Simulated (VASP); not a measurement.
# Gap, carriers and strain in TlBr, part 3 of 7

Aim: the gap of TlBr, the masses at its band edges and their response to strain. The start is a cell from a database of measured crystal structures.

VASP 6.6.1, plane waves and PAW; the level of theory is named at each step.

So far, least gap on mesh and path (eV): step 3 (bands on a dense mesh, PBE) 1.86; step 5 (bands with spin-orbit coupling, PBE, spin-orbit coupling) 1.35.

## (7) Dielectric tensor, Born charges and zone-centre modes

This step: PBE; plane waves and PAW (Tl_d, Br) (VASP 6.6.1).

Perturbation theory gives the screening, the Born charges and the zone-centre modes; it wants a tight threshold.

File INCAR:

```
SYSTEM = TlBr
PREC = Accurate
ENCUT = 400
EDIFF = 1E-08
NELM = 100
ISMEAR = 0
SIGMA = 0.02
LREAL = .FALSE.
ALGO = Normal
GGA = PE
NBANDS = 16
LORBIT = 11
LWAVE = .FALSE.
LCHARG = .FALSE.
KPAR = 4
IBRION = 8
LEPSILON = .TRUE.
```

File POSCAR:

```
TlBr
1.0
    3.9800000000      0.0000000000      0.0000000000
    0.0000000000      3.9800000000      0.0000000000
    0.0000000000      0.0000000000      3.9800000000
Tl Br
1 1
Direct
    0.0000000000      0.0000000000      0.0000000000
    0.5000000000      0.5000000000      0.5000000000
```

File KPOINTS:

```
Automatic mesh
0
Gamma
10 10 10
0 0 0
```

Potentials, in the order of the species: Tl_d and Br (PBE family, release 64).

On the command line:

```sh
mpirun -np 4 vasp_std
```

The program printed:

```text
[... set-up lines as in an earlier step ...]
 entering main loop
       N       E                     dE             d eps       ncg     rms          rms(c)
DAV:   1     0.819422829582E+02    0.81942E+02   -0.85132E+03  1880   0.871E+02
DAV:   2    -0.306026140693E+01   -0.85003E+02   -0.81743E+02  2312   0.203E+02
DAV:   3    -0.578533875509E+01   -0.27251E+01   -0.27218E+01  2032   0.333E+01
DAV:   4    -0.579892148641E+01   -0.13583E-01   -0.13582E-01  2408   0.288E+00
DAV:   5    -0.579906121328E+01   -0.13973E-03   -0.13973E-03  2104   0.268E-01    0.279E+00
DAV:   6    -0.555707009801E+01    0.24199E+00   -0.38733E-01  1952   0.318E+00    0.163E+00
DAV:   7    -0.553201801242E+01    0.25052E-01   -0.12333E-01  2008   0.158E+00    0.868E-01
DAV:   8    -0.553275344187E+01   -0.73543E-03   -0.16685E-02  2016   0.856E-01    0.166E-01
DAV:   9    -0.553247598741E+01    0.27745E-03   -0.12913E-03  2168   0.201E-01    0.732E-02
DAV:  10    -0.553260330813E+01   -0.12732E-03   -0.28345E-04  1992   0.894E-02    0.216E-02
DAV:  11    -0.553260253020E+01    0.77793E-06   -0.31098E-05  2184   0.379E-02    0.629E-03
DAV:  12    -0.553260290983E+01   -0.37963E-06   -0.31403E-06  2008   0.895E-03    0.236E-03
DAV:  13    -0.553260294757E+01   -0.37742E-07   -0.20476E-07  2208   0.262E-03    0.921E-04
DAV:  14    -0.553260298377E+01   -0.36202E-07   -0.29864E-08  2096   0.979E-04    0.200E-04
DAV:  15    -0.553260299635E+01   -0.12573E-07   -0.10747E-09  1120   0.168E-04    0.122E-04
DAV:  16    -0.553260300030E+01   -0.39565E-08   -0.19098E-10  1056   0.865E-05
   1 F= -.55326030E+01 E0= -.55326030E+01  d E =-.647266E-24
 Linear response reoptimize wavefunctions to high precision
DAV:   1    -0.553260300071E+01   -0.41177E-09   -0.32574E-11  1192   0.426E-05
DAV:   2    -0.553260300071E+01    0.47748E-11   -0.88438E-12  1008   0.153E-05
 Linear response G [H, r] |phi>, progress :
  Direction:   1
       N       E                     dE             d eps       ncg     rms
RMM:   1    -0.911051211308E+02   -0.91105E+02    0.64500E+01  3209   0.794E+01
RMM:   2    -0.832811821326E+02    0.78239E+01   -0.59462E+00  2913   0.120E+01
RMM:   3    -0.833184908080E+02   -0.37309E-01   -0.10676E-01  3065   0.153E+00
RMM:   4    -0.833193638326E+02   -0.87302E-03   -0.38985E-03  3210   0.216E-01
RMM:   5    -0.833193433598E+02    0.20473E-04   -0.15336E-04  3288   0.429E-02
RMM:   6    -0.833193447656E+02   -0.14059E-05   -0.14168E-05  3334   0.855E-03
RMM:   7    -0.833193443517E+02    0.41390E-06    0.26045E-06  3169   0.224E-03
RMM:   8    -0.833193443100E+02    0.41767E-07    0.17295E-06  2531   0.731E-04
RMM:   9    -0.833193442965E+02    0.13483E-07   -0.14096E-05  2107   0.446E-04
RMM:  10    -0.833193443116E+02   -0.15119E-07   -0.52991E-06  1913   0.386E-04
RMM:  11    -0.833193444208E+02   -0.10920E-06   -0.34388E-05  1751   0.372E-04
RMM:  12    -0.833193444593E+02   -0.38492E-07   -0.57348E-05  1651   0.374E-04
RMM:  13    -0.833193444034E+02    0.55842E-07   -0.55035E-05  1570   0.371E-04
 Linear response G [H, r] |phi>, progress :
  Direction:   2
       N       E                     dE             d eps       ncg     rms
RMM:   1    -0.895038371680E+02   -0.89504E+02   -0.14668E+01  3220   0.768E+01
RMM:   2    -0.853566859478E+02    0.41472E+01   -0.42147E+00  2915   0.109E+01
RMM:   3    -0.853946460824E+02   -0.37960E-01   -0.56921E-02  3054   0.126E+00
RMM:   4    -0.853952754939E+02   -0.62941E-03   -0.17120E-03  3231   0.162E-01
RMM:   5    -0.853952657798E+02    0.97142E-05   -0.10640E-04  3279   0.303E-02
RMM:   6    -0.853952617791E+02    0.40006E-05    0.14926E-06  3319   0.571E-03
RMM:   7    -0.853952622642E+02   -0.48503E-06    0.17033E-06  3193   0.140E-03
RMM:   8    -0.853952623204E+02   -0.56246E-07   -0.50481E-06  2466   0.387E-04
RMM:   9    -0.853952622686E+02    0.51796E-07   -0.77212E-06  1985   0.205E-04
RMM:  10    -0.853952621967E+02    0.71916E-07   -0.10356E-05  1855   0.162E-04
RMM:  11    -0.853952623041E+02   -0.10735E-06   -0.85622E-06  1718   0.156E-04
RMM:  12    -0.853952622759E+02    0.28195E-07   -0.10974E-05  1613   0.155E-04
RMM:  13    -0.853952622958E+02   -0.19934E-07   -0.10401E-05  1515   0.155E-04
 Linear response G [H, r] |phi>, progress :
  Direction:   3
       N       E                     dE             d eps       ncg     rms
RMM:   1    -0.902073206476E+02   -0.90207E+02   -0.48998E+01  3135   0.772E+01
RMM:   2    -0.884219469009E+02    0.17854E+01   -0.31308E+00  2918   0.103E+01
RMM:   3    -0.884457225098E+02   -0.23776E-01   -0.38493E-02  2990   0.113E+00
RMM:   4    -0.884459943489E+02   -0.27184E-03   -0.10747E-03  3110   0.146E-01
RMM:   5    -0.884459873554E+02    0.69935E-05   -0.64364E-05  3192   0.248E-02
RMM:   6    -0.884459828642E+02    0.44912E-05    0.17381E-05  3228   0.484E-03
RMM:   7    -0.884459853924E+02   -0.25282E-05    0.20617E-05  3058   0.139E-03
RMM:   8    -0.884459854189E+02   -0.26510E-07    0.25858E-04  2307   0.681E-04
RMM:   9    -0.884459852346E+02    0.18427E-06    0.26780E-04  1837   0.550E-04
RMM:  10    -0.884459854578E+02   -0.22316E-06    0.27169E-04  1768   0.522E-04
RMM:  11    -0.884459849094E+02    0.54836E-06    0.29154E-04  1629   0.517E-04
RMM:  12    -0.884459849624E+02   -0.52943E-07    0.30999E-04  1540   0.516E-04
 Linear response to external field (no local field effect), progress :
  Direction:   1
       N       E                     dE             d eps       ncg     rms          rms(c)
RMM:   1    -0.918512281117E+00   -0.91851E+00   -0.41156E+00  3564   0.367E+00
RMM:   2    -0.949756045127E+00   -0.31244E-01   -0.18050E-02  2919   0.644E-01
RMM:   3    -0.949992116001E+00   -0.23607E-03   -0.33002E-04  2906   0.773E-02
RMM:   4    -0.949990725837E+00    0.13902E-05   -0.13329E-05  2969   0.124E-02
RMM:   5    -0.949990581976E+00    0.14386E-06   -0.80487E-07  2935   0.241E-03
RMM:   6    -0.949990567902E+00    0.14074E-07   -0.43225E-08  2470   0.522E-04
RMM:   7    -0.949990567023E+00    0.87902E-09    0.62059E-09  1720   0.142E-04
 change of polarisation eV/A/(eV/A) component  1 :     1.900     0.555     0.012
 dielectric tensor                  component  1 :     6.453     1.592     0.035
 Linear response to external field (no local field effect), progress :
  Direction:   2
       N       E                     dE             d eps       ncg     rms          rms(c)
RMM:   1    -0.908830278948E+00   -0.90883E+00   -0.37621E+00  3553   0.363E+00
RMM:   2    -0.946598842049E+00   -0.37769E-01   -0.13746E-02  2926   0.559E-01
RMM:   3    -0.946728461574E+00   -0.12962E-03   -0.18958E-04  2904   0.681E-02
RMM:   4    -0.946728530409E+00   -0.68835E-07   -0.61287E-06  2988   0.101E-02
[...]
Direction:   3
       N       E                     dE             d eps       ncg     rms          rms(c)
RMM:   1    -0.959796953291E+00   -0.95980E+00   -0.40286E+00  3510   0.362E+00
RMM:   2    -0.100099676869E+01   -0.41200E-01   -0.13334E-02  2915   0.550E-01
RMM:   3    -0.100112841179E+01   -0.13164E-03   -0.14044E-04  2915   0.628E-02
RMM:   4    -0.100112935685E+01   -0.94507E-06   -0.32128E-06  2955   0.799E-03
RMM:   5    -0.100112935223E+01    0.46206E-08   -0.11033E-07  2866   0.132E-03
RMM:   6    -0.100112935221E+01    0.22342E-10   -0.12257E-08  2381   0.230E-04
 change of polarisation eV/A/(eV/A) component  3 :     0.012    -0.422     2.002
 dielectric tensor                  component  3 :     0.035    -1.212     6.747
 Linear response to external field, progress :
  Direction:   1
       N       E                     dE             d eps       ncg     rms          rms(c)
RMM:   1    -0.929049187420E+00   -0.92905E+00   -0.39688E+00  7935   0.364E+00
RMM:   2    -0.965784031875E+00   -0.36735E-01   -0.15042E-02  6575   0.583E-01    0.184E+00
RMM:   3    -0.904723740233E+00    0.61060E-01   -0.78927E-02  5755   0.163E+00    0.941E-01
RMM:   4    -0.941502991718E+00   -0.36779E-01   -0.62083E-02  6424   0.139E+00    0.279E-01
RMM:   5    -0.969708724689E+00   -0.28206E-01   -0.17661E-03  6461   0.300E-01    0.418E-02
RMM:   6    -0.970669693724E+00   -0.96097E-03   -0.30130E-05  6731   0.335E-02    0.225E-02
RMM:   7    -0.973056952898E+00   -0.23873E-02   -0.20739E-05  6434   0.302E-02    0.509E-03
RMM:   8    -0.973113834004E+00   -0.56881E-04   -0.19650E-06  6520   0.650E-03    0.132E-03
RMM:   9    -0.973111509320E+00    0.23247E-05   -0.16062E-07  6828   0.179E-03    0.392E-04
RMM:  10    -0.973114726024E+00   -0.32167E-05   -0.49785E-08  6803   0.681E-04    0.172E-04
RMM:  11    -0.973114775712E+00   -0.49687E-07   -0.14241E-07  6337   0.161E-04    0.284E-05
RMM:  12    -0.973114531464E+00    0.24425E-06   -0.17942E-08  3547   0.457E-05    0.142E-05
RMM:  13    -0.973114569648E+00   -0.38184E-07    0.17802E-08  2272   0.428E-05    0.198E-06
 change of polarisation eV/A/(eV/A) component  1 :     1.756     0.172    -0.067
 dielectric tensor                  component  1 :     6.041     0.494    -0.193
 Linear response to external field, progress :
  Direction:   2
       N       E                     dE             d eps       ncg     rms          rms(c)
RMM:   1    -0.929046948005E+00   -0.92905E+00   -0.39688E+00  7931   0.364E+00
RMM:   2    -0.965784018563E+00   -0.36737E-01   -0.15043E-02  6576   0.584E-01    0.184E+00
RMM:   3    -0.904724216624E+00    0.61060E-01   -0.78925E-02  5753   0.163E+00    0.941E-01
RMM:   4    -0.941503089556E+00   -0.36779E-01   -0.62078E-02  6421   0.139E+00    0.279E-01
RMM:   5    -0.969708377264E+00   -0.28205E-01   -0.17663E-03  6469   0.300E-01    0.418E-02
RMM:   6    -0.970669531716E+00   -0.96115E-03   -0.30139E-05  6734   0.335E-02    0.225E-02
RMM:   7    -0.973056927839E+00   -0.23874E-02   -0.20737E-05  6438   0.302E-02    0.509E-03
RMM:   8    -0.973113916685E+00   -0.56989E-04   -0.19699E-06  6507   0.651E-03    0.132E-03
RMM:   9    -0.973111511627E+00    0.24051E-05   -0.18466E-07  6839   0.179E-03    0.392E-04
RMM:  10    -0.973114723243E+00   -0.32116E-05   -0.14503E-07  6782   0.681E-04    0.172E-04
RMM:  11    -0.973114781078E+00   -0.57835E-07   -0.20867E-07  6315   0.161E-04    0.284E-05
RMM:  12    -0.973114536633E+00    0.24445E-06   -0.28434E-08  3612   0.456E-05    0.142E-05
RMM:  13    -0.973114576502E+00   -0.39869E-07    0.11342E-08  2312   0.428E-05    0.197E-06
 change of polarisation eV/A/(eV/A) component  2 :     0.172     1.756    -0.068
 dielectric tensor                  component  2 :     0.495     6.041    -0.194
 Linear response to external field, progress :
  Direction:   3
       N       E                     dE             d eps       ncg     rms          rms(c)
RMM:   1    -0.929043380960E+00   -0.92904E+00   -0.39688E+00  7933   0.364E+00
RMM:   2    -0.965784029724E+00   -0.36741E-01   -0.15049E-02  6577   0.584E-01    0.184E+00
RMM:   3    -0.904725646228E+00    0.61058E-01   -0.78937E-02  5749   0.163E+00    0.942E-01
RMM:   4    -0.941502674978E+00   -0.36777E-01   -0.62072E-02  6421   0.139E+00    0.279E-01
RMM:   5    -0.969707370167E+00   -0.28205E-01   -0.17661E-03  6458   0.300E-01    0.418E-02
RMM:   6    -0.970668692412E+00   -0.96132E-03   -0.30147E-05  6733   0.336E-02    0.225E-02
RMM:   7    -0.973057157414E+00   -0.23885E-02   -0.20735E-05  6447   0.302E-02    0.510E-03
RMM:   8    -0.973113816280E+00   -0.56659E-04   -0.19657E-06  6513   0.650E-03    0.132E-03
RMM:   9    -0.973111502110E+00    0.23142E-05   -0.18150E-07  6812   0.178E-03    0.393E-04
RMM:  10    -0.973114725425E+00   -0.32233E-05   -0.97237E-08  6791   0.681E-04    0.172E-04
RMM:  11    -0.973114782860E+00   -0.57434E-07    0.22185E-07  6318   0.161E-04    0.285E-05
RMM:  12    -0.973114540370E+00    0.24249E-06   -0.18133E-08  3538   0.456E-05    0.142E-05
RMM:  13    -0.973114574071E+00   -0.33701E-07    0.22665E-08  2322   0.428E-05    0.198E-06
 change of polarisation eV/A/(eV/A) component  3 :     0.070     0.035     1.756
 dielectric tensor                  component  3 :     0.200     0.101     6.041
 Linear response DOF=           2
 Linear response progress:
  Degree of freedom:   1/  2
       N       E                     dE             d eps       ncg     rms          rms(c)
RMM:   1    -0.339902210568E+00   -0.33990E+00   -0.25301E-01  6415   0.355E+00
RMM:   2    -0.340995451079E+00   -0.10932E-02   -0.27120E-03  6168   0.396E-01    0.308E-02
RMM:   3    -0.340767890429E+00    0.22756E-03   -0.48019E-05  7007   0.496E-02    0.166E-02
RMM:   4    -0.340459848883E+00    0.30804E-03   -0.64574E-06  6659   0.174E-02    0.275E-03
RMM:   5    -0.340452737246E+00    0.71116E-05   -0.10463E-07  7266   0.235E-03    0.136E-03
RMM:   6    -0.340461704346E+00   -0.89671E-05   -0.12338E-07  6785   0.245E-03    0.434E-04
RMM:   7    -0.340463185298E+00   -0.14810E-05   -0.38466E-09  7304   0.393E-04    0.185E-04
RMM:   8    -0.340464622282E+00   -0.14370E-05   -0.22082E-09  6829   0.302E-04    0.291E-05
RMM:   9    -0.340464411728E+00    0.21055E-06   -0.75486E-11  7652   0.407E-05    0.112E-05
RMM:  10    -0.340464394540E+00    0.17188E-07   -0.19610E-10  7176   0.190E-05    0.340E-06
RMM:  11    -0.340464395673E+00   -0.11324E-08   -0.70702E-11  7580   0.483E-06    0.698E-07
 first order change of Fermi-energy   0.80344E-04
 force on displaced ion       1 direction 1 :  -0.302  -0.000   0.000
 Born effective charge ion    1 direction 1 :   2.106   0.000   0.000
 Linear response progress:
  Degree of freedom:   2/  2
       N       E                     dE             d eps       ncg     rms          rms(c)
RMM:   1    -0.142018451716E+00   -0.14202E+00    0.92830E-02  8072   0.151E+00
RMM:   2    -0.141484474167E+00    0.53398E-03   -0.16192E-03  6354   0.201E-01    0.467E-02
RMM:   3    -0.141854562023E+00   -0.37009E-03   -0.38757E-05  6496   0.300E-02    0.258E-02
RMM:   4    -0.142314913833E+00   -0.46035E-03   -0.25033E-05  6236   0.262E-02    0.593E-03
RMM:   5    -0.142366354509E+00   -0.51441E-04   -0.15811E-06  6588   0.850E-03    0.267E-03
RMM:   6    -0.142351444321E+00    0.14910E-04   -0.35314E-08  6768   0.106E-03    0.135E-03
RMM:   7    -0.142351515683E+00   -0.71362E-07   -0.24267E-08  6389   0.949E-04    0.251E-04
RMM:   8    -0.142348816874E+00    0.26988E-05   -0.68997E-10  6762   0.169E-04    0.726E-05
RMM:   9    -0.142348105458E+00    0.71142E-06    0.25485E-10  6671   0.750E-05    0.220E-05
RMM:  10    -0.142348081844E+00    0.23614E-07    0.16140E-09  6623   0.208E-05    0.477E-06
RMM:  11    -0.142348097094E+00   -0.15249E-07   -0.62586E-09  6067   0.614E-06    0.146E-06
RMM:  12    -0.142348105301E+00   -0.82073E-08    0.86590E-09  5518   0.265E-06    0.291E-07
 first order change of Fermi-energy   0.11567E-02
 force on displaced ion       2 direction 1 :  -0.280  -0.000   0.000
 Born effective charge ion    2 direction 1 :  -2.106   0.000   0.000
 Born effective charges drift removed
 Linear response finished
```

Elapsed: 4.3 min, on 4 MPI ranks of AMD EPYC 7R43, shared host; peak memory 1.4 GiB; 17 min of CPU time.

Parts of OUTCAR (step 7):

```text
   k-points           NKPTS =     56   k-points in BZ     NKDIM =     56   number of bands    NBANDS=     16

   NELECT =      20.0000    total number of electrons

  Total        0.4523032      0.4523032      0.4523032      0.0000000      0.0000000     -0.0000000
  in kB       11.4945257     11.4945257     11.4945257      0.0000000      0.0000000     -0.0000000
  external PRESSURE =      11.4945257 kB  Pullay stress =       0.0000000 kB

 MACROSCOPIC STATIC DIELECTRIC TENSOR (including local field effects in DFT)
 ------------------------------------------------------
           6.041065     0.000000    -0.000000
          -0.000000     6.041065    -0.000000
           0.000000     0.000000     6.041065
 ------------------------------------------------------

 PIEZOELECTRIC TENSOR (including local field effects)  for field in x, y, z        (C/m^2)
          XX          YY          ZZ          XY          YZ          ZX
  --------------------------------------------------------------------------------
  x     0.00000     0.00000     0.00000     0.00000     0.00000     0.00000
  y     0.00000     0.00000     0.00000     0.00000     0.00000     0.00000
  z     0.00000     0.00000     0.00000     0.00000     0.00000     0.00000

 BORN EFFECTIVE CHARGES (including local field effects) (in |e|, cummulative output)
 ---------------------------------------------------------------------------------
 ion    1
    1     2.10629     0.00000    -0.00000
    2     0.00000     2.10629     0.00000
    3     0.00000     0.00000     2.10629
 ion    2
    1    -2.10629    -0.00000     0.00000
    2    -0.00000    -2.10629     0.00000
    3    -0.00000    -0.00000    -2.10629

 Eigenvectors and eigenvalues of the dynamical matrix
 ----------------------------------------------------

   1 f  =    1.103108 THz     6.931034 2PiTHz   36.795733 cm-1     4.562087 meV
             X         Y         Z           dx          dy          dz
      0.000000  0.000000  0.000000     0.000000   -0.000000   -0.545157
      1.990000  1.990000  1.990000     0.000000    0.000000    0.838334

   2 f  =    1.103108 THz     6.931034 2PiTHz   36.795733 cm-1     4.562087 meV
             X         Y         Z           dx          dy          dz
      0.000000  0.000000  0.000000     0.545157   -0.000000    0.000000
      1.990000  1.990000  1.990000    -0.838334   -0.000000    0.000000

   3 f  =    1.103108 THz     6.931034 2PiTHz   36.795733 cm-1     4.562087 meV
             X         Y         Z           dx          dy          dz
      0.000000  0.000000  0.000000     0.000000    0.545157   -0.000000
      1.990000  1.990000  1.990000     0.000000   -0.838334    0.000000

   4 f/i=    0.019622 THz     0.123286 2PiTHz    0.654504 cm-1     0.081148 meV
             X         Y         Z           dx          dy          dz
      0.000000  0.000000  0.000000    -0.838053    0.021686   -0.000000
      1.990000  1.990000  1.990000    -0.544975    0.014102    0.000000

   5 f/i=    0.019622 THz     0.123286 2PiTHz    0.654504 cm-1     0.081148 meV
             X         Y         Z           dx          dy          dz
      0.000000  0.000000  0.000000     0.000000   -0.000000   -0.838334
      1.990000  1.990000  1.990000     0.000000    0.000000   -0.545157

   6 f/i=    0.019622 THz     0.123286 2PiTHz    0.654504 cm-1     0.081148 meV
             X         Y         Z           dx          dy          dz
      0.000000  0.000000  0.000000    -0.021686   -0.838053    0.000000
      1.990000  1.990000  1.990000    -0.014102   -0.544975    0.000000

 MACROSCOPIC STATIC DIELECTRIC TENSOR IONIC CONTRIBUTION
 ------------------------------------------------------
          43.743302     0.000000    -0.000000
           0.000000    43.743302     0.000000
          -0.000000     0.000000    43.743302
 ------------------------------------------------------

 ELASTIC MODULI CONTR FROM IONIC RELAXATION (kBar)
 Direction    XX          YY          ZZ          XY          YZ          ZX
 --------------------------------------------------------------------------------
 XX           0.0000      0.0000      0.0000      0.0000      0.0000      0.0000
 YY           0.0000      0.0000      0.0000      0.0000      0.0000      0.0000
 ZZ           0.0000      0.0000      0.0000      0.0000      0.0000      0.0000
 XY           0.0000      0.0000      0.0000      0.0000      0.0000      0.0000
 YZ           0.0000      0.0000      0.0000      0.0000      0.0000      0.0000
 ZX           0.0000      0.0000      0.0000      0.0000      0.0000      0.0000
 --------------------------------------------------------------------------------

 PIEZOELECTRIC TENSOR IONIC CONTR  for field in x, y, z        (C/m^2)
          XX          YY          ZZ          XY          YZ          ZX
  --------------------------------------------------------------------------------
  x     0.00000     0.00000     0.00000     0.00000     0.00000     0.00000
  y     0.00000     0.00000     0.00000     0.00000     0.00000     0.00000
  z     0.00000     0.00000     0.00000     0.00000     0.00000     0.00000

[... 8 parts as in an earlier step ...]

[... 3 further parts left out ...]
```

Energies printed during the response cycles are not total energies of the cell. The dielectric response converges more slowly with the mesh than energies do, so tensor and charges may still move on a finer one.

This step gave:

```yaml
bands: 16
irreducible_k_points: 56
pressure_of_the_cell: 1.149 GPa
largest_force_of_the_cell: 0 eV/Å
fermi_energy: 2.517 eV
conduction_bottom_at_k: 0.5, 0, 0
gap_on_the_k_mesh: 1.862 eV
least_direct_gap_on_the_k_mesh: 1.862 eV
```

Electronic dielectric tensor with local fields:

```
6.04 0.00 0.00
0.00 6.04 0.00
0.00 0.00 6.04
```

Ionic part of the static dielectric tensor:

```
43.74  0.00  0.00
 0.00 43.74  0.00
 0.00  0.00 43.74
```

Born effective charge (e), principal values of the symmetric part by kind of site:

```csv
atom,atoms with these values,low,middle,high,mean
Tl1,1,2.11,2.11,2.11,2.11
Br2,1,-2.11,-2.11,-2.11,-2.11
```

In full for Br2:

```
-2.11  0.00  0.00
 0.00 -2.11  0.00
 0.00  0.00 -2.11
```

Infrared lines, with heights relative to the strongest:

```csv
position (cm⁻¹),lines merged,"squared mode dipole, relative"
37,3,100
```

(Continued in part 4 of 7.)

[Lines on the potential files, build, host, timing and source positions are cut from VASP's logs without a mark.]

[Logs are printed without paths, hosts, clocks, repeated set-up lines and the standing remarks that a program may print on its own settings, such as how far it seeks lower states.]

[Hosts, paths, dates, database ids (printed as entryN), source tags and the programs' standing remarks are cut or masked in the printed files.]

[In band tables of VASP the shares of atoms and orbitals are scaled to a sum of 1 inside the atoms' spheres.]
